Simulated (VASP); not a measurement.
# Li3Nd (Fm-3m) in VASP: equation of state

How stiff is Li3Nd in PBE, and what volume does it want? The cell is scaled to several volumes.

Program: VASP 6.6.1. These are calculated values, not measurements. Logs are shortened: lines on timing, memory, paths and dates and some standing lists are left out, and cuts for length are marked.

### Step 1. The structure

Symmetry: Fm-3m, No. 225, cubic system. The conventional cell has a = 7.334 Å, b = 7.334 Å, c = 7.334 Å, α = 90.00°, β = 90.00°, γ = 90.00°. Nd (site symmetry m-3m) is surrounded by 8 Li at 3.18 Å. Li (site symmetry m-3m) is surrounded by 8 Li at 3.18 Å. Li (site symmetry -43m) has 4 Nd at 3.18 Å and 4 Li at 3.18 Å as nearest neighbours.

The cell comes from a database or a generator and needn't be the stable form of this composition.

### Step 2. Equation of state, PBE, collinear spin, ferromagnetic start, 23.17 Å³/atom (volume scaled by 0.94)

Input file INCAR:

```
PREC = Accurate
ENCUT = 520
EDIFF = 1E-7
ISMEAR = -1
SIGMA = 0.05
LREAL = F
LASPH = T
NELM = 100
ALGO = Normal
ISIF = 2
LWAVE = F
LCHARG = F
ISPIN = 2
MAGMOM = 3 0 0 0
LORBIT = 11
LMAXMIX = 6
GGA = PE
NBANDS = 24
```

Input file KPOINTS:

```
Automatic mesh
0
Gamma
  6 6 6
```

Input file POSCAR:

```
Li3Nd
1.0
    0.0000000000      3.5921001385      3.5921001385
    3.5921001385      0.0000000000      3.5921001385
    3.5921001385      3.5921001385      0.0000000000
Nd Li
1 3
Direct
    0.0000000000      0.0000000000      0.0000000000
    0.5000000000      0.5000000000      0.5000000000
    0.7500000000      0.7500000000      0.7500000000
    0.2500000000      0.2500000000      0.2500000000
```

Potentials or basis: VASP PAW PBE potentials, release 64 (Nd, Li_sv).

Command:

```console
$ cat potpaw_PBE.64/Nd/POTCAR potpaw_PBE.64/Li_sv/POTCAR > POTCAR
$ mpirun -np 1 vasp_std > vasp.out
```

OUTCAR:

```text
PREC = Accurate
   ENCUT = 520
   EDIFF = 1E-7
   ISMEAR = -1
   LREAL = F
   LASPH = T
   NELM = 100
   ISIF = 2
   ISPIN = 2
   LORBIT = 11
   GGA = PE

 Found     16 irreducible k-points:

 Following reciprocal coordinates:
            Coordinates               Weight
  0.000000  0.000000  0.000000      1.000000
  0.166667  0.000000  0.000000      8.000000
  0.333333  0.000000  0.000000      8.000000
  0.500000  0.000000  0.000000      4.000000
  0.166667  0.166667  0.000000      6.000000
  0.333333  0.166667  0.000000     24.000000
   k-points           NKPTS =     16   k-points in BZ     NKDIM =     16   number of bands    NBANDS=     24
   number of dos      NEDOS =    301   number of ions     NIONS =      4
   total plane-waves  NPLWV =  64000
   dimension x,y,z NGX =    40 NGY =   40 NGZ =   40
   dimension x,y,z NGXF=    80 NGYF=   80 NGZF=   80
   ions per type =               1   3
   NGX,Y,Z   is equivalent  to a cutoff of  13.09, 13.09, 13.09 a.u.
   NGXF,Y,Z  is equivalent  to a cutoff of  26.18, 26.18, 26.18 a.u.
 SYSTEM =  unknown system
   PREC   = accura    normal or accurate (medium, high low for compatibility)
   ISTART =      0    job   : 0-new  1-cont  2-samecut
   ICHARG =      2    charge: 1-file 2-atom 10-const
   ISPIN  =      2    spin polarized calculation?
   LNONCOLLINEAR =      F non collinear calculations
   LSORBIT =      F    spin-orbit coupling
   LASPH  =      T    aspherical Exc in radial PAW
   ENCUT  =  520.0 eV  38.22 Ry    6.18 a.u.   9.45  9.45  9.45*2*pi/ulx,y,z
   NELM   =    100;   NELMIN=  2; NELMDL= -5     # of ELM steps
   EDIFF  = 0.1E-06   stopping-criterion for ELM
   LREAL  =      F    real-space projection
   EDIFFG = 0.1E-05   stopping-criterion for IOM
   NSW    =      0    number of steps for IOM
   IBRION =     -1    ionic relax: 0-MD 1-quasi-New 2-CG
   NFREE  =      0    steps in history (QN), initial steepest desc. (CG)
   ISIF   =      2    stress and relaxation
   ISYM   =      2    0-nonsym 1-usesym 2-fastsym
   POTIM  = 0.5000    time-step for ionic-motion
   TEBEG  =    0.0;   TEEND  =   0.0 temperature during run
   PSTRESS=    0.0 pullay stress
   NELECT =      23.0000    total number of electrons
   NUPDOWN=      -1.0000    fix difference up-down
   EMIN   =  10.00;   EMAX   =-10.00  energy-range for DOS
   EFERMI =   0.00;   METHOD = LEGACY
   ISMEAR =    -1;   SIGMA  =   0.05  broadening in eV -4-tet -1-fermi 0-gaus
   EFERMI_NEDOS =   21; number of points for ismear=-14 and -15
   IALGO  =     38    algorithm
   IMIX   =      4    mixing-type and parameters
     AMIX     =   0.40;   BMIX     =  1.00
     AMIX_MAG =   1.60;   BMIX_MAG =  1.00
  volume/ion in A,a.u.               =      23.17       156.39
  Fermi-wavevector in a.u.,A,eV,Ry     =   1.028709  1.943977 14.398246  1.058241
  Thomas-Fermi vector in A             =   2.162719
   LORBIT       =     11    0 simple, 1 ext, 2 COOP (PROOUT), +10 PAW based schemes
   GGA     = PE    functional components
   LHFCALC =     F    Hartree Fock is set to
   AEXX    =    0.0000 exact exchange contribution
   IVDW    =     0    specifies the selected vdW correction
   LEPSILON=     F    determine dielectric tensor
   LRPA    =     F    only Hartree local field effects (RPA)
 spin polarized calculation
  energy-cutoff  :      520.00
  volume of cell :       92.70
 maximum number of plane-waves:      2523
 NGX is ok and might be reduce to    40
   NGX = 19   NGY = 19   NGZ = 19

 number of electron      22.9999991 magnetization       5.1300282

 Free energy of the ion-electron system (eV)
  ---------------------------------------------------
  ext. energy  EPLUGINS =         0.00000000
  ---------------------------------------------------
  free energy    TOTEN  =       -11.38134574 eV

  energy without entropy =      -11.29059562  energy(sigma->0) =      -11.33597068

 E-fermi :   2.1893     XC(G=0):  -8.1691

 val. band max:        2.1892382216   @ k =   0.5000   0.3333   0.1667
 cond. band min:       2.2014054367   @ k =   0.0000   0.0000   0.0000
 fundamental gap:      0.0121672151
 Fermi energy:         2.1892641844

 spin component 1

 k-point     1 :       0.0000    0.0000    0.0000
  band No.  band energies     occupation
      1     -44.1387      1.00000
      2     -44.1355      1.00000
      3     -43.6525      1.00000
      4     -35.4274      1.00000
      5     -16.6896      1.00000
      6     -16.6896      1.00000
[... 15 lines left out ...]
     22       5.7749      0.00000
     23       5.7749      0.00000

 k-point     2 :       0.1667    0.0000    0.0000
  band No.  band energies     occupation
      1     -44.1386      1.00000
      2     -44.1358      1.00000
      3     -43.6526      1.00000
      4     -35.4273      1.00000
      5     -16.7012      1.00000
      6     -16.6917      1.00000
[... 15 lines left out ...]
     22       6.5485      0.00000
     23       6.5485      0.00000

 k-point     3 :       0.3333    0.0000    0.0000
  band No.  band energies     occupation
      1     -44.1379      1.00000
      2     -44.1363      1.00000
      3     -43.6526      1.00000
      4     -35.4268      1.00000
      5     -16.7240      1.00000
      6     -16.6957      1.00000
[... 15 lines left out ...]
     22       6.4616      0.00000
     23       6.4616      0.00000

 k-point     4 :       0.5000    0.0000    0.0000
  band No.  band energies     occupation
      1     -44.1371      1.00000
      2     -44.1371      1.00000
      3     -43.6526      1.00000
      4     -35.4266      1.00000
      5     -16.7354      1.00000
      6     -16.6977      1.00000
[... 15 lines left out ...]
     22       5.4505      0.00000
     23       5.4505      0.00000

 k-point     5 :       0.1667    0.1667    0.0000
  band No.  band energies     occupation
      1     -44.1385      1.00000
      2     -44.1358      1.00000
      3     -43.6526      1.00000
      4     -35.4272      1.00000
      5     -16.7001      1.00000
      6     -16.6948      1.00000
[... 15 lines left out ...]
     22       6.0299      0.00000
     23       6.7621      0.00000

 k-point     6 :       0.3333    0.1667    0.0000
  band No.  band energies     occupation
      1     -44.1380      1.00000
      2     -44.1362      1.00000
      3     -43.6527      1.00000
      4     -35.4269      1.00000
      5     -16.7173      1.00000
      6     -16.6994      1.00000
[... 15 lines left out ...]
     22       5.8653      0.00000
     23       6.7715      0.00000

 [... further k-points ...]

 spin component 2

 k-point     1 :       0.0000    0.0000    0.0000
  band No.  band energies     occupation
      1     -44.0610      1.00000
      2     -44.0579      1.00000
      3     -43.6335      1.00000
      4     -33.7073      1.00000
      5     -15.3081      1.00000
      6     -15.3081      1.00000
[... 15 lines left out ...]
     22       6.3402      0.00000
     23       6.3402      0.00000

 k-point     2 :       0.1667    0.0000    0.0000
  band No.  band energies     occupation
      1     -44.0608      1.00000
      2     -44.0583      1.00000
      3     -43.6336      1.00000
      4     -33.7071      1.00000
      5     -15.3214      1.00000
      6     -15.3105      1.00000
[... 15 lines left out ...]
     22       7.1484      0.00000
     23       7.1484      0.00000

 k-point     3 :       0.3333    0.0000    0.0000
  band No.  band energies     occupation
      1     -44.0602      1.00000
      2     -44.0587      1.00000
      3     -43.6335      1.00000
      4     -33.7065      1.00000
      5     -15.3472      1.00000
      6     -15.3148      1.00000
[... 15 lines left out ...]
     22       7.3364      0.00000
     23       7.3364      0.00000

 k-point     4 :       0.5000    0.0000    0.0000
  band No.  band energies     occupation
      1     -44.0594      1.00000
      2     -44.0594      1.00000
      3     -43.6336      1.00000
      4     -33.7062      1.00000
      5     -15.3602      1.00000
      6     -15.3171      1.00000
[... 15 lines left out ...]
     22       6.4113      0.00000
     23       6.4113      0.00000

 k-point     5 :       0.1667    0.1667    0.0000
  band No.  band energies     occupation
      1     -44.0608      1.00000
      2     -44.0583      1.00000
      3     -43.6335      1.00000
      4     -33.7070      1.00000
      5     -15.3200      1.00000
      6     -15.3140      1.00000
[... 15 lines left out ...]
     22       6.6625      0.00000
     23       7.4237      0.00000

 k-point     6 :       0.3333    0.1667    0.0000
  band No.  band energies     occupation
      1     -44.0603      1.00000
      2     -44.0586      1.00000
      3     -43.6336      1.00000
      4     -33.7065      1.00000
      5     -15.3396      1.00000
      6     -15.3192      1.00000
[... 15 lines left out ...]
     22       6.7211      0.00000
     23       7.5603      0.00000

 [... further k-points ...]

 [bands above 23 left out]

------------------------ aborting loop because EDIFF is reached ----------------------------------------

  FORCE on cell =-STRESS in cart. coord.  units (eV):
  Direction    XX          YY          ZZ          XY          YZ          ZX
  --------------------------------------------------------------------------------------
  -------------------------------------------------------------------------------------
  Total        1.3015709      1.3015709      1.3015709      0.0000000      0.0000000      0.0000000
  in kB       22.4958857     22.4958857     22.4958857      0.0000000      0.0000000      0.0000000
  external PRESSURE =      22.4958857 kB  Pullay stress =       0.0000000 kB

 VOLUME and BASIS-vectors are now :
 -----------------------------------------------------------------------------
  energy-cutoff  :      520.00
  volume of cell :       92.70
      direct lattice vectors                 reciprocal lattice vectors
     0.000000000  3.592100139  3.592100139    -0.139194338  0.139194338  0.139194338
     3.592100139  0.000000000  3.592100139     0.139194338 -0.139194338  0.139194338
     3.592100139  3.592100139  0.000000000     0.139194338  0.139194338 -0.139194338

 POSITION                                       TOTAL-FORCE (eV/Angst)
 -----------------------------------------------------------------------------------
      0.00000      0.00000      0.00000        -0.000000     -0.000000     -0.000000
      3.59210      3.59210      3.59210        -0.000000     -0.000000     -0.000000
      5.38815      5.38815      5.38815         0.000000      0.000000      0.000000
      1.79605      1.79605      1.79605        -0.000000     -0.000000     -0.000000
 -----------------------------------------------------------------------------------
    total drift:                               -0.000000      0.000000      0.000000

  FREE ENERGIE OF THE ION-ELECTRON SYSTEM (eV)
  ---------------------------------------------------
  free  energy   TOTEN  =       -11.3813457368 eV

  energy  without entropy=      -11.2905956171  energy(sigma->0) =      -11.33597068

 total charge

# of ion       s       p       d       f       tot
--------------------------------------------------
    1        2.008   5.421   0.468   3.310  11.207
    2        2.037   0.045   0.000   0.000   2.082
    3        2.044   0.053   0.000   0.000   2.097
    4        2.044   0.053   0.000   0.000   2.097
--------------------------------------------------
tot          8.132   5.572   0.468   3.310  17.482

 magnetization (x)

# of ion       s       p       d       f       tot
--------------------------------------------------
    1       -0.009  -0.101   0.291   3.302   3.483
    2       -0.002   0.016   0.000   0.000   0.013
    3        0.013   0.021   0.000   0.000   0.034
    4        0.013   0.021   0.000   0.000   0.034
--------------------------------------------------
tot          0.015  -0.043   0.291   3.302   3.565
```

Wall time 3.7 min (1 thread of Intel Xeon Platinum 8375C at 2.90GHz (Ice Lake), shared host); peak memory 0.32 GiB.

Results:

| Property | Result |
| --- | --- |
| Free energy | -11.3813 eV |
| Band gap on the k mesh | none (metal or under the smearing width) |
| Net moment | 5.13 μB per cell |
| Site moments | Nd +3.48; Li +0.01, +0.03 μB |
| Valence electrons inside the program's atomic spheres | Nd 11.21; Li 2.08, 2.10 |

Caveat: the cutoff is under 1.25 times the usual one of these potentials, so pressure, stress and relaxed cells hold a basis-set (Pulay) error; the magnetic or orbital state may not be the lowest; spin-orbit coupling is left out, which moves the levels of the heavy elements; without U or exact exchange the f levels are misplaced, which can close gaps and shift moments and volumes.

### Step 3. Equation of state, PBE, collinear spin, ferromagnetic start, 23.67 Å³/atom (volume scaled by 0.96)

Input file INCAR:

```
SYSTEM = Li3Nd
PREC = Accurate
ENCUT = 520
EDIFF = 1E-7
ISMEAR = -1
SIGMA = 0.05
LREAL = .False.
LASPH = .True.
NELM = 150
ALGO = Normal
ISIF = 2
LWAVE = .False.
LCHARG = .False.
ISPIN = 2
MAGMOM = 3 0 0 0
LORBIT = 11
LMAXMIX = 6
GGA = PE
NBANDS = 24
```

Input file KPOINTS:

```
regular mesh
0
Gamma
  6 6 6
  0 0 0
```

Input file POSCAR:

```
Li3Nd
1.0
    0.0000000000      3.6173974518      3.6173974518
    3.6173974518      0.0000000000      3.6173974518
    3.6173974518      3.6173974518      0.0000000000
Nd Li
1 3
Direct
    0.0000000000      0.0000000000      0.0000000000
    0.5000000000      0.5000000000      0.5000000000
    0.7500000000      0.7500000000      0.7500000000
    0.2500000000      0.2500000000      0.2500000000
```

Potentials or basis: VASP PAW PBE potentials, release 64 (Nd, Li_sv).

Command:

```console
$ cat potpaw_PBE.64/Nd/POTCAR potpaw_PBE.64/Li_sv/POTCAR > POTCAR
$ mpirun -np 1 vasp_std > vasp.out
```

Run time: 3.9 min. Hardware: 1 thread of Intel Xeon Platinum 8375C at 2.90GHz (Ice Lake), shared host; peak memory 0.32 GiB.

The run converged. Its results:

| Property | Result |
| --- | --- |
| Free energy | -11.4080 eV |
| Band gap on the k mesh | none (metal or under the smearing width) |
| Net moment | 5.04 μB per cell |
| Site moments | Nd +3.47; Li +0.01, +0.03 μB |
| Valence electrons inside the program's atomic spheres | Nd 11.20; Li 2.08, 2.09 |

Caveat: the cutoff is under 1.25 times the usual one of these potentials, so pressure, stress and relaxed cells hold a basis-set (Pulay) error; the magnetic or orbital state may not be the lowest; spin-orbit coupling is left out, which moves the levels of the heavy elements; without U or exact exchange the f levels are misplaced, which can close gaps and shift moments and volumes.

### Step 4. Equation of state, PBE, collinear spin, ferromagnetic start, 24.16 Å³/atom (volume scaled by 0.98)

Input file INCAR:

```
PREC = Accurate ; ENCUT = 520
EDIFF = 1E-7 ; ISMEAR = -1
SIGMA = 0.05 ; LREAL = F
LASPH = T ; NELM = 150
ALGO = Normal ; ISIF = 2
LWAVE = F ; LCHARG = F
ISPIN = 2 ; MAGMOM = 3 0 0 0
LORBIT = 11 ; LMAXMIX = 6
GGA = PE ; NBANDS = 24
```

Input file KPOINTS:

```
Automatic mesh
0
Gamma
  6 6 6
```

Input file POSCAR:

```
Li3Nd
1.0
    0.0000000000      3.6423458088      3.6423458088
    3.6423458088      0.0000000000      3.6423458088
    3.6423458088      3.6423458088      0.0000000000
Nd Li
1 3
Direct
    0.0000000000      0.0000000000      0.0000000000
    0.5000000000      0.5000000000      0.5000000000
    0.7500000000      0.7500000000      0.7500000000
    0.2500000000      0.2500000000      0.2500000000
```

Potentials or basis: VASP PAW PBE potentials, release 64 (Nd, Li_sv).

Command:

```console
$ cat potpaw_PBE.64/Nd/POTCAR potpaw_PBE.64/Li_sv/POTCAR > POTCAR
$ mpirun -np 1 vasp_std > vasp.out
```

OUTCAR:

```text
PREC = Accurate
   ENCUT = 520
   EDIFF = 1E-7
   ISMEAR = -1
   LREAL = F
   LASPH = T
   NELM = 150
   ISIF = 2
   ISPIN = 2
   LORBIT = 11
   GGA = PE

 Found     16 irreducible k-points:

 Following reciprocal coordinates:
            Coordinates               Weight
  0.000000  0.000000  0.000000      1.000000
  0.166667  0.000000  0.000000      8.000000
  0.333333  0.000000  0.000000      8.000000
  0.500000  0.000000  0.000000      4.000000
[... 413 lines left out ...]
     0.000000000  3.642345809  3.642345809    -0.137274171  0.137274171  0.137274171
     3.642345809  0.000000000  3.642345809     0.137274171 -0.137274171  0.137274171
     3.642345809  3.642345809  0.000000000     0.137274171  0.137274171 -0.137274171

 POSITION                                       TOTAL-FORCE (eV/Angst)
 -----------------------------------------------------------------------------------
      0.00000      0.00000      0.00000         0.000000      0.000000     -0.000000
      3.64235      3.64235      3.64235         0.000000      0.000000     -0.000000
      5.46352      5.46352      5.46352        -0.000000     -0.000000     -0.000000
      1.82117      1.82117      1.82117         0.000000      0.000000      0.000000
 -----------------------------------------------------------------------------------
    total drift:                               -0.000000      0.000000      0.000000

  FREE ENERGIE OF THE ION-ELECTRON SYSTEM (eV)
  ---------------------------------------------------
  free  energy   TOTEN  =       -11.4299723764 eV

  energy  without entropy=      -11.3325250165  energy(sigma->0) =      -11.38124870

 total charge

# of ion       s       p       d       f       tot
--------------------------------------------------
    1        2.007   5.429   0.444   3.322  11.202
    2        2.035   0.043   0.000   0.000   2.078
    3        2.043   0.049   0.000   0.000   2.092
    4        2.043   0.049   0.000   0.000   2.092
--------------------------------------------------
tot          8.129   5.569   0.444   3.322  17.464

 magnetization (x)

# of ion       s       p       d       f       tot
--------------------------------------------------
    1       -0.009  -0.107   0.256   3.314   3.454
    2       -0.002   0.012   0.000   0.000   0.010
    3        0.010   0.017   0.000   0.000   0.027
    4        0.010   0.017   0.000   0.000   0.027
--------------------------------------------------
tot          0.009  -0.060   0.256   3.314   3.519
```

OSZICAR:

```text
N       E                     dE             d eps       ncg     rms          rms(c)
DAV:   1     0.175016933083E+03    0.17502E+03   -0.89360E+03  1784   0.164E+03
DAV:   2     0.208172470538E+02   -0.15420E+03   -0.14450E+03  2480   0.345E+02
DAV:   3    -0.643873546978E+01   -0.27256E+02   -0.26417E+02  2696   0.124E+02
[... 27 lines left out ...]
DAV:  31    -0.114299702854E+02    0.15647E-05   -0.16843E-06  2296   0.851E-03    0.311E-02
DAV:  32    -0.114299709668E+02   -0.68142E-06   -0.78887E-07  2328   0.116E-02    0.652E-03
DAV:  33    -0.114299721349E+02   -0.11681E-05   -0.15110E-07  1728   0.419E-03    0.689E-03
DAV:  34    -0.114299723464E+02   -0.21151E-06   -0.37617E-08  1136   0.349E-03    0.394E-03
DAV:  35    -0.114299723764E+02   -0.29961E-07   -0.21285E-08  1080   0.257E-03
   1 F= -.11429972E+02 E0= -.11381249E+02  d E =-.974474E-01  mag=     4.8993
```

Wall time 4.2 min (1 thread of Intel Xeon Platinum 8375C at 2.90GHz (Ice Lake), shared host); peak memory 0.31 GiB.

Results:

```yaml
Free_energy: -11.4300 eV
Band_gap_on_the_k_mesh: none (metal or under the smearing width)
Net_moment: 4.90 μB per cell
Site_moments: Nd +3.45; Li +0.01, +0.03 μB
Valence_electrons_inside_the_program's_atomic_spheres: Nd 11.20; Li 2.08, 2.09
```

Caveat: the cutoff is under 1.25 times the usual one of these potentials, so pressure, stress and relaxed cells hold a basis-set (Pulay) error; the magnetic or orbital state may not be the lowest; spin-orbit coupling is left out, which moves the levels of the heavy elements; without U or exact exchange the f levels are misplaced, which can close gaps and shift moments and volumes.

(Continued in part 2 of 2.)
